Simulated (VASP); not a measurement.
# PbO in VASP: single point with PBE

Aim: the single point of PbO with PBE.

All numbers are computed with VASP 6.6.1; they aren't measurements. Logs are shortened: lines on timing, memory, paths and dates and some standing lists are left out, and cuts for length are marked.

### 1 The structure

The cell holds a slab with vacuum, 4 atoms: a = 4.049 Å, b = 4.049 Å, c = 17.390 Å, α = 90.00°, β = 90.00°, γ = 90.00°.

### 2 Single point, PBE

INCAR

```
  ALGO = Normal
  EDIFF = 1E-6
  ENCUT = 520
  GGA = PE
  ISIF = 2
  ISMEAR = 0
  LASPH = True
  LCHARG = False
  LREAL = False
  LWAVE = False
  NBANDS = 28
  NELM = 100
  PREC = Accurate
  SIGMA = 0.01
```

KPOINTS

```
k-points
0
Gamma
  7 7 1
```

POSCAR

```
PbO
1.0
    4.0490351440      0.0006599935      0.0000000000
   -0.0006475958      4.0490351460      0.0000000000
    0.0000000000      0.0000000000     17.3900000000
Pb O
2 2
Direct
   -0.0007487753      0.0007487753      0.4312860252
    0.4992512247      0.5007487753      0.5687139748
    0.4992397753      0.0007602247      0.5000000000
    0.9992397753      0.5007602247      0.5000000000
```

Potentials or basis: VASP PAW PBE potentials, release 64 (Pb_d, O).

Command:

```console
> cat potpaw_PBE.64/Pb_d/POTCAR potpaw_PBE.64/O/POTCAR > POTCAR
> mpirun -np 1 vasp_std > vasp.out
```

OUTCAR:

```text
EDIFF = 1E-6
   ENCUT = 520
   GGA = PE
   ISIF = 2
   ISMEAR = 0
   LASPH = True
   LREAL = False
   NELM = 100
   PREC = Accurate

 ion  position               nearest neighbor table
   1  0.999  0.001  0.431-   4 2.35   3 2.35   4 2.35   3 2.35   2 3.73   2 3.73   2 3.73   2 3.73

   2  0.499  0.501  0.569-   3 2.35   4 2.35   3 2.35   4 2.35   1 3.73   1 3.73   1 3.73   1 3.73

   3  0.499  0.001  0.500-   2 2.35   1 2.35   2 2.35   1 2.35
   4  0.999  0.501  0.500-   1 2.35   2 2.35   1 2.35   2 2.35

  LATTYP: Found a simple tetragonal cell.
 ALAT       =     4.0490351978
 C/A-ratio  =     4.2948502916

  Lattice vectors:

 A1 = (   4.0490351440,   0.0006599935,   0.0000000000)
 A2 = (  -0.0006475958,   4.0490351460,   0.0000000000)
 A3 = (   0.0000000000,   0.0000000000,  17.3900000000)

Analysis of symmetry for initial positions (statically):
=====================================================================
 Subroutine PRICEL returns:
 Original cell was already a primitive cell.

 Routine SETGRP: Setting up the symmetry group for a
 simple tetragonal supercell.

 Subroutine GETGRP returns: Found  4 space group operations
 (whereof  2 operations were pure point group operations)
 out of a pool of 16 trial point group operations.

The static configuration has the point symmetry C_1h.
 The point group associated with its full space group is C_2v.

Analysis of symmetry for dynamics (positions and initial velocities):
=====================================================================
 Subroutine PRICEL returns:
 Original cell was already a primitive cell.

 Routine SETGRP: Setting up the symmetry group for a
 simple tetragonal supercell.

 Subroutine GETGRP returns: Found  4 space group operations
 (whereof  2 operations were pure point group operations)
 out of a pool of 16 trial point group operations.

The dynamic configuration has the point symmetry C_1h.
 The point group associated with its full space group is C_2v.

 Subroutine INISYM returns: Found  4 space group operations
 (whereof  2 operations are pure point group operations),
 and found     1 'primitive' translations

----------------------------------------------------------------------------------------

                                     Primitive cell

  volume of cell :     285.1036

  direct lattice vectors                    reciprocal lattice vectors
     4.049035144  0.000659993  0.000000000     0.246972412  0.000039500  0.000000000
    -0.000647596  4.049035146  0.000000000    -0.000040257  0.246972411  0.000000000
     0.000000000  0.000000000 17.390000000     0.000000000  0.000000000  0.057504313

  length of vectors
     4.049035198  4.049035198 17.390000000     0.246972415  0.246972415  0.057504313

  position of ions in fractional coordinates (direct lattice)
     0.999251225  0.000748775  0.431286025
     0.499251225  0.500748775  0.568713975
     0.499239775  0.000760225  0.500000000
     0.999239775  0.500760225  0.500000000

  ion indices of the primitive-cell ions
   primitive index   ion index
                 1           1
                 2           2
                 3           3
                 4           4

----------------------------------------------------------------------------------------

 KPOINTS: k-points

Automatic generation of k-mesh.
 Grid dimensions read from file:
 generate k-points for:    7    7    1

 Generating k-lattice:

  Cartesian coordinates                     Fractional coordinates (reciprocal lattice)
     0.035281773  0.000005643  0.000000000     0.142857143  0.000000000  0.000000000
    -0.000005751  0.035281773  0.000000000     0.000000000  0.142857143  0.000000000
     0.000000000  0.000000000  0.057504313     0.000000000  0.000000000  1.000000000

  Length of vectors
     0.035281774  0.035281774  0.057504313

  Shift w.r.t. Gamma in fractional coordinates (k-lattice)
     0.000000000  0.000000000  0.000000000

 Subroutine IBZKPT returns following result:
 ===========================================

 Found     16 irreducible k-points:

 Following reciprocal coordinates:
            Coordinates               Weight
  0.000000  0.000000  0.000000      1.000000
  0.142857 -0.000000  0.000000      4.000000
  0.285714 -0.000000  0.000000      4.000000
  0.428571  0.000000  0.000000      4.000000
  0.142857  0.142857  0.000000      2.000000
 -0.142857  0.142857  0.000000      2.000000
[... 8 lines left out ...]
  0.428571  0.428571  0.000000      2.000000
 -0.428571  0.428571  0.000000      2.000000
   k-points           NKPTS =     16   k-points in BZ     NKDIM =     16   number of bands    NBANDS=     28
   number of dos      NEDOS =    301   number of ions     NIONS =      4
   total plane-waves  NPLWV = 126000
   dimension x,y,z NGX =    30 NGY =   30 NGZ =  140
   dimension x,y,z NGXF=    60 NGYF=   60 NGZF=  280
   ions per type =               2   2
   NGX,Y,Z   is equivalent  to a cutoff of  12.32, 12.32, 13.38 a.u.
   NGXF,Y,Z  is equivalent  to a cutoff of  24.63, 24.63, 26.77 a.u.
 SYSTEM =  unknown system
   PREC   = accura    normal or accurate (medium, high low for compatibility)
   ISTART =      0    job   : 0-new  1-cont  2-samecut
   ICHARG =      2    charge: 1-file 2-atom 10-const
   ISPIN  =      1    spin polarized calculation?
   LNONCOLLINEAR =      F non collinear calculations
   LSORBIT =      F    spin-orbit coupling
   LASPH  =      T    aspherical Exc in radial PAW
   ENCUT  =  520.0 eV  38.22 Ry    6.18 a.u.   7.53  7.53 32.33*2*pi/ulx,y,z
   NELM   =    100;   NELMIN=  2; NELMDL= -5     # of ELM steps
   EDIFF  = 0.1E-05   stopping-criterion for ELM
   LREAL  =      F    real-space projection
   EDIFFG = 0.1E-04   stopping-criterion for IOM
   NSW    =      0    number of steps for IOM
   IBRION =     -1    ionic relax: 0-MD 1-quasi-New 2-CG
   NFREE  =      0    steps in history (QN), initial steepest desc. (CG)
   ISIF   =      2    stress and relaxation
   ISYM   =      2    0-nonsym 1-usesym 2-fastsym
   POTIM  = 0.5000    time-step for ionic-motion
   TEBEG  =    0.0;   TEEND  =   0.0 temperature during run
   PSTRESS=    0.0 pullay stress
   NELECT =      40.0000    total number of electrons
   NUPDOWN=      -1.0000    fix difference up-down
   EMIN   =  10.00;   EMAX   =-10.00  energy-range for DOS
   EFERMI =   0.00;   METHOD = LEGACY
   ISMEAR =     0;   SIGMA  =   0.01  broadening in eV -4-tet -1-fermi 0-gaus
   EFERMI_NEDOS =   21; number of points for ismear=-14 and -15
   IALGO  =     38    algorithm
   IMIX   =      4    mixing-type and parameters
     AMIX     =   0.40;   BMIX     =  1.00
     AMIX_MAG =   1.60;   BMIX_MAG =  1.00
  volume/ion in A,a.u.               =      71.28       480.99
  Fermi-wavevector in a.u.,A,eV,Ry     =   0.850669  1.607531  9.845689  0.723638
  Thomas-Fermi vector in A             =   1.966682
   LORBIT       =      0    0 simple, 1 ext, 2 COOP (PROOUT), +10 PAW based schemes
   GGA     = PE    functional components
   LHFCALC =     F    Hartree Fock is set to
   AEXX    =    0.0000 exact exchange contribution
   IVDW    =     0    specifies the selected vdW correction
   LEPSILON=     F    determine dielectric tensor
   LRPA    =     F    only Hartree local field effects (RPA)
 non-spin polarized calculation
 Gauss-broadening in eV      SIGMA  =   0.01
  energy-cutoff  :      520.00
  volume of cell :      285.10
 maximum number of plane-waves:      7753
 NGX is ok and might be reduce to    30
   NGX = 15   NGY = 15   NGZ = 65

 number of electron      39.9999994 magnetization

 Free energy of the ion-electron system (eV)
  ---------------------------------------------------
  ext. energy  EPLUGINS =         0.00000000
  ---------------------------------------------------
  free energy    TOTEN  =       -21.46671813 eV

  energy without entropy =      -21.46671813  energy(sigma->0) =      -21.46671813

 E-fermi :  -1.8805     XC(G=0):  -3.5038

 val. band max:       -1.9514145823   @ k =   0.0000   0.0000   0.0000
 cond. band min:       0.5288797451   @ k =   0.0000   0.0000   0.0000
 fundamental gap:      2.4802943274
 Fermi energy:        -1.8805132221

 k-point     1 :       0.0000    0.0000    0.0000
  band No.  band energies     occupation
      1     -19.4759      2.00000
      2     -19.0715      2.00000
      3     -17.4203      2.00000
      4     -17.4203      2.00000
      5     -17.3823      2.00000
      6     -17.3772      2.00000
[... 20 lines left out ...]
     27       3.9791      0.00000
     28       5.3092      0.00000

 k-point     2 :       0.1429   -0.0000    0.0000
  band No.  band energies     occupation
      1     -19.4434      2.00000
      2     -19.0828      2.00000
      3     -17.4181      2.00000
      4     -17.4114      2.00000
      5     -17.3707      2.00000
      6     -17.3656      2.00000
[... 20 lines left out ...]
     27       4.2732      0.00000
     28       4.3060      0.00000

 k-point     3 :       0.2857   -0.0000    0.0000
  band No.  band energies     occupation
      1     -19.3635      2.00000
      2     -19.1201      2.00000
      3     -17.4119      2.00000
      4     -17.3897      2.00000
      5     -17.3547      2.00000
      6     -17.3433      2.00000
[... 20 lines left out ...]
     27       4.2869      0.00000
     28       4.9027      0.00000

 k-point     4 :       0.4286    0.0000    0.0000
  band No.  band energies     occupation
      1     -19.2696      2.00000
      2     -19.1845      2.00000
      3     -17.4007      2.00000
      4     -17.3818      2.00000
      5     -17.3652      2.00000
      6     -17.3453      2.00000
[... 20 lines left out ...]
     27       4.8560      0.00000
     28       5.2916      0.00000

 k-point     5 :       0.1429    0.1429    0.0000
  band No.  band energies     occupation
      1     -19.4141      2.00000
      2     -19.0926      2.00000
      3     -17.4104      2.00000
      4     -17.4061      2.00000
      5     -17.3651      2.00000
      6     -17.3560      2.00000
[... 20 lines left out ...]
     27       4.1790      0.00000
     28       4.5254      0.00000

 k-point     6 :      -0.1429    0.1429    0.0000
  band No.  band energies     occupation
      1     -19.4141      2.00000
      2     -19.0926      2.00000
      3     -17.4104      2.00000
      4     -17.4061      2.00000
      5     -17.3651      2.00000
      6     -17.3560      2.00000
[... 215 lines left out ...]
      5     -17.3333      2.00000
      6     -17.3170      2.00000
[... 20 lines left out ...]
     27       4.9360      0.00000
     28       5.2730      0.00000

 k-point    14 :      -0.2857    0.4286    0.0000
  band No.  band energies     occupation
      1     -19.2334      2.00000
      2     -19.1825      2.00000
      3     -17.3605      2.00000
      4     -17.3450      2.00000
      5     -17.3333      2.00000
      6     -17.3170      2.00000
[... 20 lines left out ...]
     27       4.9360      0.00000
     28       5.2730      0.00000

 k-point    15 :       0.4286    0.4286    0.0000
  band No.  band energies     occupation
      1     -19.2093      2.00000
      2     -19.1916      2.00000
      3     -17.3503      2.00000
      4     -17.3446      2.00000
      5     -17.2928      2.00000
      6     -17.2856      2.00000
[... 20 lines left out ...]
     27       4.9585      0.00000
     28       4.9667      0.00000

 k-point    16 :      -0.4286    0.4286    0.0000
  band No.  band energies     occupation
      1     -19.2093      2.00000
      2     -19.1916      2.00000
      3     -17.3503      2.00000
      4     -17.3446      2.00000
      5     -17.2928      2.00000
      6     -17.2856      2.00000
[... 20 lines left out ...]
     27       4.9585      0.00000
     28       4.9667      0.00000

------------------------ aborting loop because EDIFF is reached ----------------------------------------

  FORCE on cell =-STRESS in cart. coord.  units (eV):
  Direction    XX          YY          ZZ          XY          YZ          ZX
  --------------------------------------------------------------------------------------
  -------------------------------------------------------------------------------------
  Total        0.0402548      0.0402548      0.0147310     -0.0001048      0.0000000      0.0000000
  in kB        0.2262173      0.2262169      0.0827825     -0.0005888      0.0000000      0.0000000
  external PRESSURE =       0.1784056 kB  Pullay stress =       0.0000000 kB

 VOLUME and BASIS-vectors are now :
 -----------------------------------------------------------------------------
  energy-cutoff  :      520.00
  volume of cell :      285.10
      direct lattice vectors                 reciprocal lattice vectors
     4.049035144  0.000659993  0.000000000     0.246972412  0.000039500  0.000000000
    -0.000647596  4.049035146  0.000000000    -0.000040257  0.246972411  0.000000000
     0.000000000  0.000000000 17.390000000     0.000000000  0.000000000  0.057504313

 POSITION                                       TOTAL-FORCE (eV/Angst)
 -----------------------------------------------------------------------------------
      4.04600      0.00369      7.50006         0.000004     -0.000004     -0.037328
      2.02116      2.02788      9.88994         0.000004     -0.000004      0.037328
      2.02144      0.00341      8.69500        -0.000004      0.000004      0.000000
      4.04563      2.02826      8.69500        -0.000004      0.000004      0.000000
 -----------------------------------------------------------------------------------
    total drift:                                0.000055     -0.000055     -0.000000

  FREE ENERGIE OF THE ION-ELECTRON SYSTEM (eV)
  ---------------------------------------------------
  free  energy   TOTEN  =       -21.4667181327 eV

  energy  without entropy=      -21.4667181327  energy(sigma->0) =      -21.46671813
```

Wall time 2.7 min (1 thread of Intel Xeon Platinum 8259CL at 2.50GHz (Skylake/Cascade Lake), shared host); peak memory 0.4 GiB.

Results:

```yaml
Free_energy: -21.4667 eV
Largest_force: 0.037 eV/Å
Band_gap_on_the_k_mesh: 2.48 eV, direct
```

Forces in eV/Å, atoms in the order of the input:
```
Pb   0.000  0.000 -0.037
Pb   0.000  0.000  0.037
O    0.000  0.000  0.000
O    0.000  0.000  0.000
```

Caveat: spin-orbit coupling is left out, which as a rule narrows the gap of such compounds by several tenths of an eV. A hybrid or GW would open this gap; PBE tends to underestimate it.
